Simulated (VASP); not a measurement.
# YSb (Fm-3m) in VASP: notebook

Runs on YSb. Level: PBEsol. Tasks: single point.

Program: VASP 6.6.1. These are calculated values, not measurements. Logs are shortened: lines on timing, memory, paths and dates and some standing lists are left out, and cuts for length are marked.

## Step 1: The cell of the first run

Symmetry: Fm-3m, No. 225, cubic system. The conventional cell has a = 6.035 Å, b = 6.035 Å, c = 6.035 Å, α = 90.00°, β = 90.00°, γ = 90.00°. Y (site symmetry m-3m) has 6 Sb at 3.02 Å within 4.0 Å. Within 4.0 Å of Sb (site symmetry m-3m) lie 6 Y at 3.02 Å.

## Step 2: Single point, PBEsol (strain -0.025 along x and y, -0.025 along z)

Input file INCAR:

```
SYSTEM = YSb
PREC = Accurate
ENCUT = 520
EDIFF = 1E-6
ISMEAR = 0
SIGMA = 0.15
LREAL = .False.
LASPH = .True.
NELM = 60
ALGO = Normal
ISIF = 2
LWAVE = .False.
LCHARG = .True.
GGA = PS
LELF = .True.
LVHAR = .True.
NBANDS = 15
```

Input file KPOINTS:

```
Automatic mesh
0
Gamma
  14 14 14
  0 0 0
```

Input file POSCAR:

```
YSb
1.0
    0.0000000000      3.0176250000      3.0176250000
    3.0176250000      0.0000000000      3.0176250000
    3.0176250000      3.0176250000      0.0000000000
Y Sb
1 1
Direct
    0.5000000000      0.5000000000      0.5000000000
    0.0000000000      0.0000000000      0.0000000000
```

Potentials or basis: VASP PAW PBE potentials, release 64 (Y_sv, Sb).

Launch:

```
> cat potpaw_PBE.64/Y_sv/POTCAR potpaw_PBE.64/Sb/POTCAR > POTCAR
> mpirun -np 1 vasp_std > vasp.out
```

OUTCAR:

```text
SYSTEM = YSb
   PREC = Accurate
   ENCUT = 520
   EDIFF = 1E-6
   ISMEAR = 0
   LREAL = .False.
   LASPH = .True.
   NELM = 60
   ISIF = 2
   GGA = PS

 ion  position               nearest neighbor table
   1  0.500  0.500  0.500-   2 3.02   2 3.02   2 3.02   2 3.02   2 3.02   2 3.02
   2  0.000  0.000  0.000-   1 3.02   1 3.02   1 3.02   1 3.02   1 3.02   1 3.02

  LATTYP: Found a face centered cubic cell.
 ALAT       =     6.0352500000

  Lattice vectors:

 A1 = (   0.0000000000,   3.0176250000,   3.0176250000)
 A2 = (   3.0176250000,   0.0000000000,   3.0176250000)
 A3 = (   3.0176250000,   3.0176250000,   0.0000000000)

Analysis of symmetry for initial positions (statically):
=====================================================================
 Subroutine PRICEL returns:
 Original cell was already a primitive cell.

 Routine SETGRP: Setting up the symmetry group for a
 face centered cubic supercell.

 Subroutine GETGRP returns: Found 48 space group operations
 (whereof 48 operations were pure point group operations)
 out of a pool of 48 trial point group operations.

The static configuration has the point symmetry O_h .

Analysis of symmetry for dynamics (positions and initial velocities):
=====================================================================
 Subroutine PRICEL returns:
 Original cell was already a primitive cell.

 Routine SETGRP: Setting up the symmetry group for a
 face centered cubic supercell.

 Subroutine GETGRP returns: Found 48 space group operations
 (whereof 48 operations were pure point group operations)
 out of a pool of 48 trial point group operations.

The dynamic configuration has the point symmetry O_h .

 Subroutine INISYM returns: Found 48 space group operations
 (whereof 48 operations are pure point group operations),
 and found     1 'primitive' translations

----------------------------------------------------------------------------------------

                                     Primitive cell

  volume of cell :      54.9574

  direct lattice vectors                    reciprocal lattice vectors
     0.000000000  3.017625000  3.017625000    -0.165693219  0.165693219  0.165693219
     3.017625000  0.000000000  3.017625000     0.165693219 -0.165693219  0.165693219
     3.017625000  3.017625000  0.000000000     0.165693219  0.165693219 -0.165693219

  length of vectors
     4.267566201  4.267566201  4.267566201     0.286989074  0.286989074  0.286989074

  position of ions in fractional coordinates (direct lattice)
[... 83 lines left out ...]
   IBRION =     -1    ionic relax: 0-MD 1-quasi-New 2-CG
   NFREE  =      0    steps in history (QN), initial steepest desc. (CG)
   ISIF   =      2    stress and relaxation
   ISYM   =      2    0-nonsym 1-usesym 2-fastsym
   POTIM  = 0.5000    time-step for ionic-motion
   TEBEG  =    0.0;   TEEND  =   0.0 temperature during run
   PSTRESS=    0.0 pullay stress
   NELECT =      16.0000    total number of electrons
   NUPDOWN=      -1.0000    fix difference up-down
   EMIN   =  10.00;   EMAX   =-10.00  energy-range for DOS
   EFERMI =   0.00;   METHOD = LEGACY
   ISMEAR =     0;   SIGMA  =   0.15  broadening in eV -4-tet -1-fermi 0-gaus
   EFERMI_NEDOS =   21; number of points for ismear=-14 and -15
   IALGO  =     38    algorithm
   IMIX   =      4    mixing-type and parameters
     AMIX     =   0.40;   BMIX     =  1.00
     AMIX_MAG =   1.60;   BMIX_MAG =  1.00
  volume/ion in A,a.u.               =      27.48       185.44
  Fermi-wavevector in a.u.,A,eV,Ry     =   1.085025  2.050399 16.017843  1.177278
  Thomas-Fermi vector in A             =   2.221128
   LORBIT       =      0    0 simple, 1 ext, 2 COOP (PROOUT), +10 PAW based schemes
   GGA     = PS    functional components
   LHFCALC =     F    Hartree Fock is set to
   AEXX    =    0.0000 exact exchange contribution
   IVDW    =     0    specifies the selected vdW correction
   LEPSILON=     F    determine dielectric tensor
   LRPA    =     F    only Hartree local field effects (RPA)
 non-spin polarized calculation
 Gauss-broadening in eV      SIGMA  =   0.15
  energy-cutoff  :      520.00
  volume of cell :       54.96
 maximum number of plane-waves:      1492
   NGX = 15   NGY = 15   NGZ = 15

 number of electron      16.0000001 magnetization

 Free energy of the ion-electron system (eV)
  ---------------------------------------------------
  ext. energy  EPLUGINS =         0.00000000
  ---------------------------------------------------
  free energy    TOTEN  =       -13.75971472 eV

  energy without entropy =      -13.75587005  energy(sigma->0) =      -13.75779238

 E-fermi :   5.5818     XC(G=0): -10.1169

 val. band max:        5.5462466192   @ k =   0.1429   0.0714   0.0000
 cond. band min:       5.5921842616   @ k =  -0.0714   0.0714   0.0000
 fundamental gap:      0.0459376424
 Fermi energy:         5.5818055708

 k-point     1 :       0.0000    0.0000    0.0000
  band No.  band energies     occupation
      1     -36.9036      2.00000
      2     -16.9150      2.00000
      3     -16.9150      2.00000
      4     -16.9150      2.00000
      5      -4.5458      2.00000
      6       6.4963      0.00000
      7       6.4963      0.00000
      8       6.4963      0.00000
      9       6.6626      0.00000
     10       6.6626      0.00000
     11       6.6626      0.00000
     12       7.3960      0.00000
     13       7.3960      0.00000
     14      10.1415      0.00000
[... 401 lines left out ...]
      2     -16.9843      2.00000
      3     -16.9301      2.00000
      4     -16.9255      2.00000
      5      -3.7797      2.00000
      6       3.0276      2.00000
      7       4.4243      2.00000
      8       4.7841      2.00000
      9       6.5448      0.00000
     10       7.9138      0.00000
     11       8.3742      0.00000
     12       9.4122      0.00000
     13      10.2581      0.00000
     14      12.5728      0.00000
     15      13.9339      0.00000

 [... further k-points ...]
[... 5 lines left out ...]
  --------------------------------------------------------------------------------------
  -------------------------------------------------------------------------------------
  Total        1.0001361      1.0001361      1.0001361      0.0000000      0.0000000     -0.0000000
  in kB       29.1570689     29.1570689     29.1570689      0.0000000      0.0000000     -0.0000000
  external PRESSURE =      29.1570689 kB  Pullay stress =       0.0000000 kB

 VOLUME and BASIS-vectors are now :
 -----------------------------------------------------------------------------
  energy-cutoff  :      520.00
  volume of cell :       54.96
      direct lattice vectors                 reciprocal lattice vectors
     0.000000000  3.017625000  3.017625000    -0.165693219  0.165693219  0.165693219
     3.017625000  0.000000000  3.017625000     0.165693219 -0.165693219  0.165693219
     3.017625000  3.017625000  0.000000000     0.165693219  0.165693219 -0.165693219

 POSITION                                       TOTAL-FORCE (eV/Angst)
 -----------------------------------------------------------------------------------
      3.01762      3.01762      3.01762         0.000000      0.000000     -0.000000
      0.00000      0.00000      0.00000        -0.000000     -0.000000      0.000000
 -----------------------------------------------------------------------------------
    total drift:                               -0.000000     -0.000000      0.000000

  FREE ENERGIE OF THE ION-ELECTRON SYSTEM (eV)
  ---------------------------------------------------
  free  energy   TOTEN  =       -13.7597147183 eV

  energy  without entropy=      -13.7558700500  energy(sigma->0) =      -13.75779238
```

OSZICAR:

```text
N       E                     dE             d eps       ncg     rms          rms(c)
DAV:   1     0.537408303125E+02    0.53741E+02   -0.70361E+03  3120   0.939E+02
DAV:   2    -0.103836273820E+02   -0.64124E+02   -0.60199E+02  4235   0.207E+02
DAV:   3    -0.143585493146E+02   -0.39749E+01   -0.39311E+01  5040   0.366E+01
DAV:   4    -0.144784039528E+02   -0.11985E+00   -0.11980E+00  4006   0.553E+00
DAV:   5    -0.144805954128E+02   -0.21915E-02   -0.21914E-02  4348   0.694E-01    0.283E+01
DAV:   6    -0.138300645191E+02    0.65053E+00   -0.79114E-01  3535   0.526E+00    0.198E+01
DAV:   7    -0.137912100357E+02    0.38854E-01   -0.58321E-01  4320   0.452E+00    0.323E+00
DAV:   8    -0.137610514160E+02    0.30159E-01   -0.16379E-01  3393   0.258E+00    0.451E-01
DAV:   9    -0.137596772055E+02    0.13742E-02   -0.98152E-03  3547   0.715E-01    0.201E-01
DAV:  10    -0.137597072022E+02   -0.29997E-04   -0.40679E-04  4159   0.146E-01    0.196E-01
DAV:  11    -0.137597178482E+02   -0.10646E-04   -0.69521E-05  3813   0.752E-02    0.818E-02
DAV:  12    -0.137597154927E+02    0.23555E-05   -0.30775E-06  4161   0.149E-02    0.103E-02
DAV:  13    -0.137597147183E+02    0.77441E-06   -0.11287E-06  3526   0.571E-03
   1 F= -.13759715E+02 E0= -.13757792E+02  d E =-.384467E-02
```

stdout:

```text
POSCAR found type information on POSCAR Y Sb
 POSCAR found :  2 types and       2 ions
 scaLAPACK will be used
 -----------------------------------------------------------------------------
|                                                                             |
|                                                                             |
|     You enforced a specific xc type in the INCAR file but a different       |
|     I HOPE YOU KNOW WHAT YOU ARE DOING!                                     |
|                                                                             |
 -----------------------------------------------------------------------------

 LDA part: xc-table for (Slater+PW92), standard interpolation
 POSCAR, INCAR and KPOINTS ok, starting setup
 FFT: planning ... GRIDC
 FFT: planning ... GRID_SOFT
 FFT: planning ... GRID
 WAVECAR not read
 entering main loop
```

It took 53 s on 1 thread of Intel Xeon Platinum 8488C (Sapphire Rapids), shared host; peak memory 0.25 GiB.

Results:

* Free energy: -13.7597 eV
* Pressure: 2.9 GPa
* Band gap on the k mesh: zero (band 8 reaches 6.50 eV, above the bottom of band 9 at 4.96 eV)

Caveat: the cell differs from its parent crystal (strain -0.025 along x and y, -0.025 along z); the PAW data sets were made with another functional, which shifts forces and pressure a little; spin-orbit coupling is left out, which moves the levels of the heavy elements.

## Step 3: Single point, PBEsol (strain +0.025 along x and y, +0.025 along z)

Input file INCAR:

```
SYSTEM = YSb
PREC     = Accurate       ! precision mode
ENCUT    = 520            ! plane-wave cutoff, eV
EDIFF    = 1E-7           ! SCF threshold, eV
ISMEAR   = 0              ! smearing method
SIGMA    = 0.15           ! smearing width, eV
LREAL    = .False.        ! projectors in reciprocal space
LASPH    = .True.         ! aspherical terms in the spheres
NELM     = 80             ! most SCF steps
ALGO     = Normal         ! electronic algorithm
ISIF     = 2              ! what is computed and relaxed
LWAVE    = .False.        ! write WAVECAR
LCHARG   = .True.         ! write CHGCAR
GGA      = PS             ! functional
LELF     = .True.         ! ELF
LVHAR    = .True.       
NBANDS   = 15             ! bands
```

Input file KPOINTS:

```
regular mesh
0
Gamma
  14 14 14
  0 0 0
```

Input file POSCAR:

```
YSb
1.0
    0.0000000000      3.1723750000      3.1723750000
    3.1723750000      0.0000000000      3.1723750000
    3.1723750000      3.1723750000      0.0000000000
Y Sb
1 1
Direct
    0.5000000000      0.5000000000      0.5000000000
    0.0000000000      0.0000000000      0.0000000000
```

Potentials or basis: VASP PAW PBE potentials, release 64 (Y_sv, Sb).

Launch:

```
> cat potpaw_PBE.64/Y_sv/POTCAR potpaw_PBE.64/Sb/POTCAR > POTCAR
> mpirun -np 1 vasp_std > vasp.out
```

It took 85 s on 1 thread of Intel Xeon Platinum 8488C (Sapphire Rapids), shared host; peak memory 0.3 GiB.

The run converged. Its results:

* Free energy: -13.6530 eV
* Pressure: -5.7 GPa
* Band gap on the k mesh: zero (band 8 reaches 5.06 eV, above the bottom of band 9 at 4.10 eV)

Levels at points of the mesh, in eV from the Fermi level:
```tsv
k point	band 4	band 5	band 6	band 7	band 8	band 9	band 10	band 11	band 12	band 13
(0.00, 0.00, 0.00)	-23.06	-9.62	0.59	0.59	0.59	1.04	1.04	1.04	1.56	1.56
(0.50, 0.00, 0.00)	-23.07	-8.35	-4.01	-1.69	-1.69	2.65	2.65	2.84	3.13	5.72
(0.50, 0.50, 0.00)	-23.09	-8.57	-2.81	-0.79	-0.79	-0.36	2.30	2.46	3.23	3.23
```

Caveat: the cell differs from its parent crystal (strain +0.025 along x and y, +0.025 along z); the PAW data sets were made with another functional, which shifts forces and pressure a little; spin-orbit coupling is left out, which moves the levels of the heavy elements.

## Step 4: Single point, PBEsol (strain +0.050 along x and y, +0.050 along z)

Input file INCAR:

```
  ALGO = Normal
  EDIFF = 1E-6
  ENCUT = 520
  GGA = PS
  ISIF = 2
  ISMEAR = 0
  LASPH = T
  LCHARG = F
  LREAL = F
  LWAVE = F
  NBANDS = 15
  NELM = 100
  PREC = Accurate
  SIGMA = 0.15
```

Input file KPOINTS:

```
k-points
0
Gamma
  14 14 14
```

Input file POSCAR:

```
YSb
1.0
    0.0000000000      3.2497500000      3.2497500000
    3.2497500000      0.0000000000      3.2497500000
    3.2497500000      3.2497500000      0.0000000000
Y Sb
1 1
Direct
    0.5000000000      0.5000000000      0.5000000000
    0.0000000000      0.0000000000      0.0000000000
```

Potentials or basis: VASP PAW PBE potentials, release 64 (Y_sv, Sb).

Launch:

```
> cat potpaw_PBE.64/Y_sv/POTCAR potpaw_PBE.64/Sb/POTCAR > POTCAR
> mpirun -np 1 vasp_std > vasp.out
```

OUTCAR:

```text
EDIFF = 1E-6
   ENCUT = 520
   GGA = PS
   ISIF = 2
   ISMEAR = 0
   LASPH = T
   LREAL = F
   NELM = 100
   PREC = Accurate

 ion  position               nearest neighbor table
   1  0.500  0.500  0.500-   2 3.25   2 3.25   2 3.25   2 3.25   2 3.25   2 3.25
   2  0.000  0.000  0.000-   1 3.25   1 3.25   1 3.25   1 3.25   1 3.25   1 3.25

  LATTYP: Found a face centered cubic cell.
 ALAT       =     6.4995000000

  Lattice vectors:

 A1 = (   0.0000000000,   3.2497500000,   3.2497500000)
 A2 = (   3.2497500000,   0.0000000000,   3.2497500000)
[... 609 lines left out ...]
     10       5.8442      0.00000
     11       6.0890      0.00000
     12       6.8825      0.00000
     13       7.3499      0.00000
     14       9.6742      0.00000
     15      10.4609      0.00000

 [... further k-points ...]
[... 5 lines left out ...]
  --------------------------------------------------------------------------------------
  -------------------------------------------------------------------------------------
  Total       -3.4988552     -3.4988552     -3.4988552      0.0000000      0.0000000     -0.0000000
  in kB      -81.6688976    -81.6688976    -81.6688976      0.0000000      0.0000000     -0.0000000
  external PRESSURE =     -81.6688976 kB  Pullay stress =       0.0000000 kB

 VOLUME and BASIS-vectors are now :
 -----------------------------------------------------------------------------
  energy-cutoff  :      520.00
  volume of cell :       68.64
      direct lattice vectors                 reciprocal lattice vectors
     0.000000000  3.249750000  3.249750000    -0.153857989  0.153857989  0.153857989
     3.249750000  0.000000000  3.249750000     0.153857989 -0.153857989  0.153857989
     3.249750000  3.249750000  0.000000000     0.153857989  0.153857989 -0.153857989

 POSITION                                       TOTAL-FORCE (eV/Angst)
 -----------------------------------------------------------------------------------
      3.24975      3.24975      3.24975         0.000000      0.000000      0.000000
      0.00000      0.00000      0.00000        -0.000000     -0.000000     -0.000000
 -----------------------------------------------------------------------------------
    total drift:                                0.000000      0.000000      0.000000

  FREE ENERGIE OF THE ION-ELECTRON SYSTEM (eV)
  ---------------------------------------------------
  free  energy   TOTEN  =       -13.4437443684 eV

  energy  without entropy=      -13.4409212079  energy(sigma->0) =      -13.44233279
```

OSZICAR:

```text
N       E                     dE             d eps       ncg     rms          rms(c)
DAV:   1     0.510267044176E+02    0.51027E+02   -0.68334E+03  3120   0.909E+02
DAV:   2    -0.103344953156E+02   -0.61361E+02   -0.58104E+02  4172   0.201E+02
DAV:   3    -0.144403756838E+02   -0.41059E+01   -0.40615E+01  5470   0.355E+01
DAV:   4    -0.145360089982E+02   -0.95633E-01   -0.95573E-01  3920   0.502E+00
DAV:   5    -0.145380591721E+02   -0.20502E-02   -0.20500E-02  4553   0.669E-01    0.193E+01
DAV:   6    -0.135464130333E+02    0.99165E+00   -0.10727E+00  3534   0.579E+00    0.152E+01
DAV:   7    -0.134614910040E+02    0.84922E-01   -0.55205E-01  4273   0.418E+00    0.562E+00
DAV:   8    -0.134515796070E+02    0.99114E-02   -0.15145E-01  3421   0.228E+00    0.545E-01
DAV:   9    -0.134438465371E+02    0.77331E-02   -0.21485E-02  3421   0.951E-01    0.239E-01
DAV:  10    -0.134437304519E+02    0.11609E-03   -0.14661E-03  3863   0.296E-01    0.227E-01
DAV:  11    -0.134437531331E+02   -0.22681E-04   -0.23254E-04  4266   0.127E-01    0.164E-01
DAV:  12    -0.134437462408E+02    0.68924E-05   -0.10612E-05  3876   0.287E-02    0.333E-02
DAV:  13    -0.134437446677E+02    0.15731E-05   -0.33603E-06  4505   0.103E-02    0.120E-02
DAV:  14    -0.134437443684E+02    0.29931E-06   -0.24844E-07  2022   0.350E-03
   1 F= -.13443744E+02 E0= -.13442333E+02  d E =-.282316E-02
```

It took 86 s on 1 thread of Intel Xeon Platinum 8488C (Sapphire Rapids), shared host; peak memory 0.3 GiB.

What came out:

| Quantity | Value |
| --- | --- |
| Free energy | -13.4437 eV |
| Pressure | -8.2 GPa |
| Band gap on the k mesh | zero (band 8 reaches 4.44 eV, above the bottom of band 9 at 3.71 eV) |

Levels at points of the mesh, in eV from the Fermi level:
| k point | band 4 | band 5 | band 6 | band 7 | band 8 | band 9 | band 10 | band 11 | band 12 | band 13 |
| --- | --- | --- | --- | --- | --- | --- | --- | --- | --- | --- |
| (0.00, 0.00, 0.00) | -23.35 | -9.40 | 0.46 | 0.46 | 0.46 | 0.99 | 0.99 | 0.99 | 1.43 | 1.43 |
| (0.50, 0.00, 0.00) | -23.35 | -8.32 | -3.82 | -1.61 | -1.61 | 2.43 | 2.43 | 2.58 | 2.95 | 5.41 |
| (0.50, 0.50, 0.00) | -23.36 | -8.46 | -2.72 | -0.83 | -0.83 | -0.27 | 2.09 | 2.11 | 2.94 | 2.94 |

Caveat: the cell differs from its parent crystal (strain +0.050 along x and y, +0.050 along z); the PAW data sets were made with another functional, which shifts forces and pressure a little; spin-orbit coupling is left out, which moves the levels of the heavy elements.

## Step 5: Summary

| cell | gap on the mesh (eV) | pressure (GPa) |
| --- | --- | --- |
| a = 4.268 Å, angles 60.0°, 2 atoms | none | 2.9 |
| a = 4.486 Å, angles 60.0°, 2 atoms | none | -5.7 |
| a = 4.596 Å, angles 60.0°, 2 atoms | none | -8.2 |

Alike in all rows: task single point; level PBEsol; potentials or basis VASP PAW PBE potentials, release 64 (Y_sv, Sb); no spin polarisation; k mesh 14 × 14 × 14; cutoff (eV) 520; smearing gaussian 0.15 eV.

Caveats: the PAW data sets were made with another functional, which shifts forces and pressure a little; spin-orbit coupling is left out, which moves the levels of the heavy elements.

Total energies depend on the potentials used, so only differences within one code and one set of settings carry meaning.
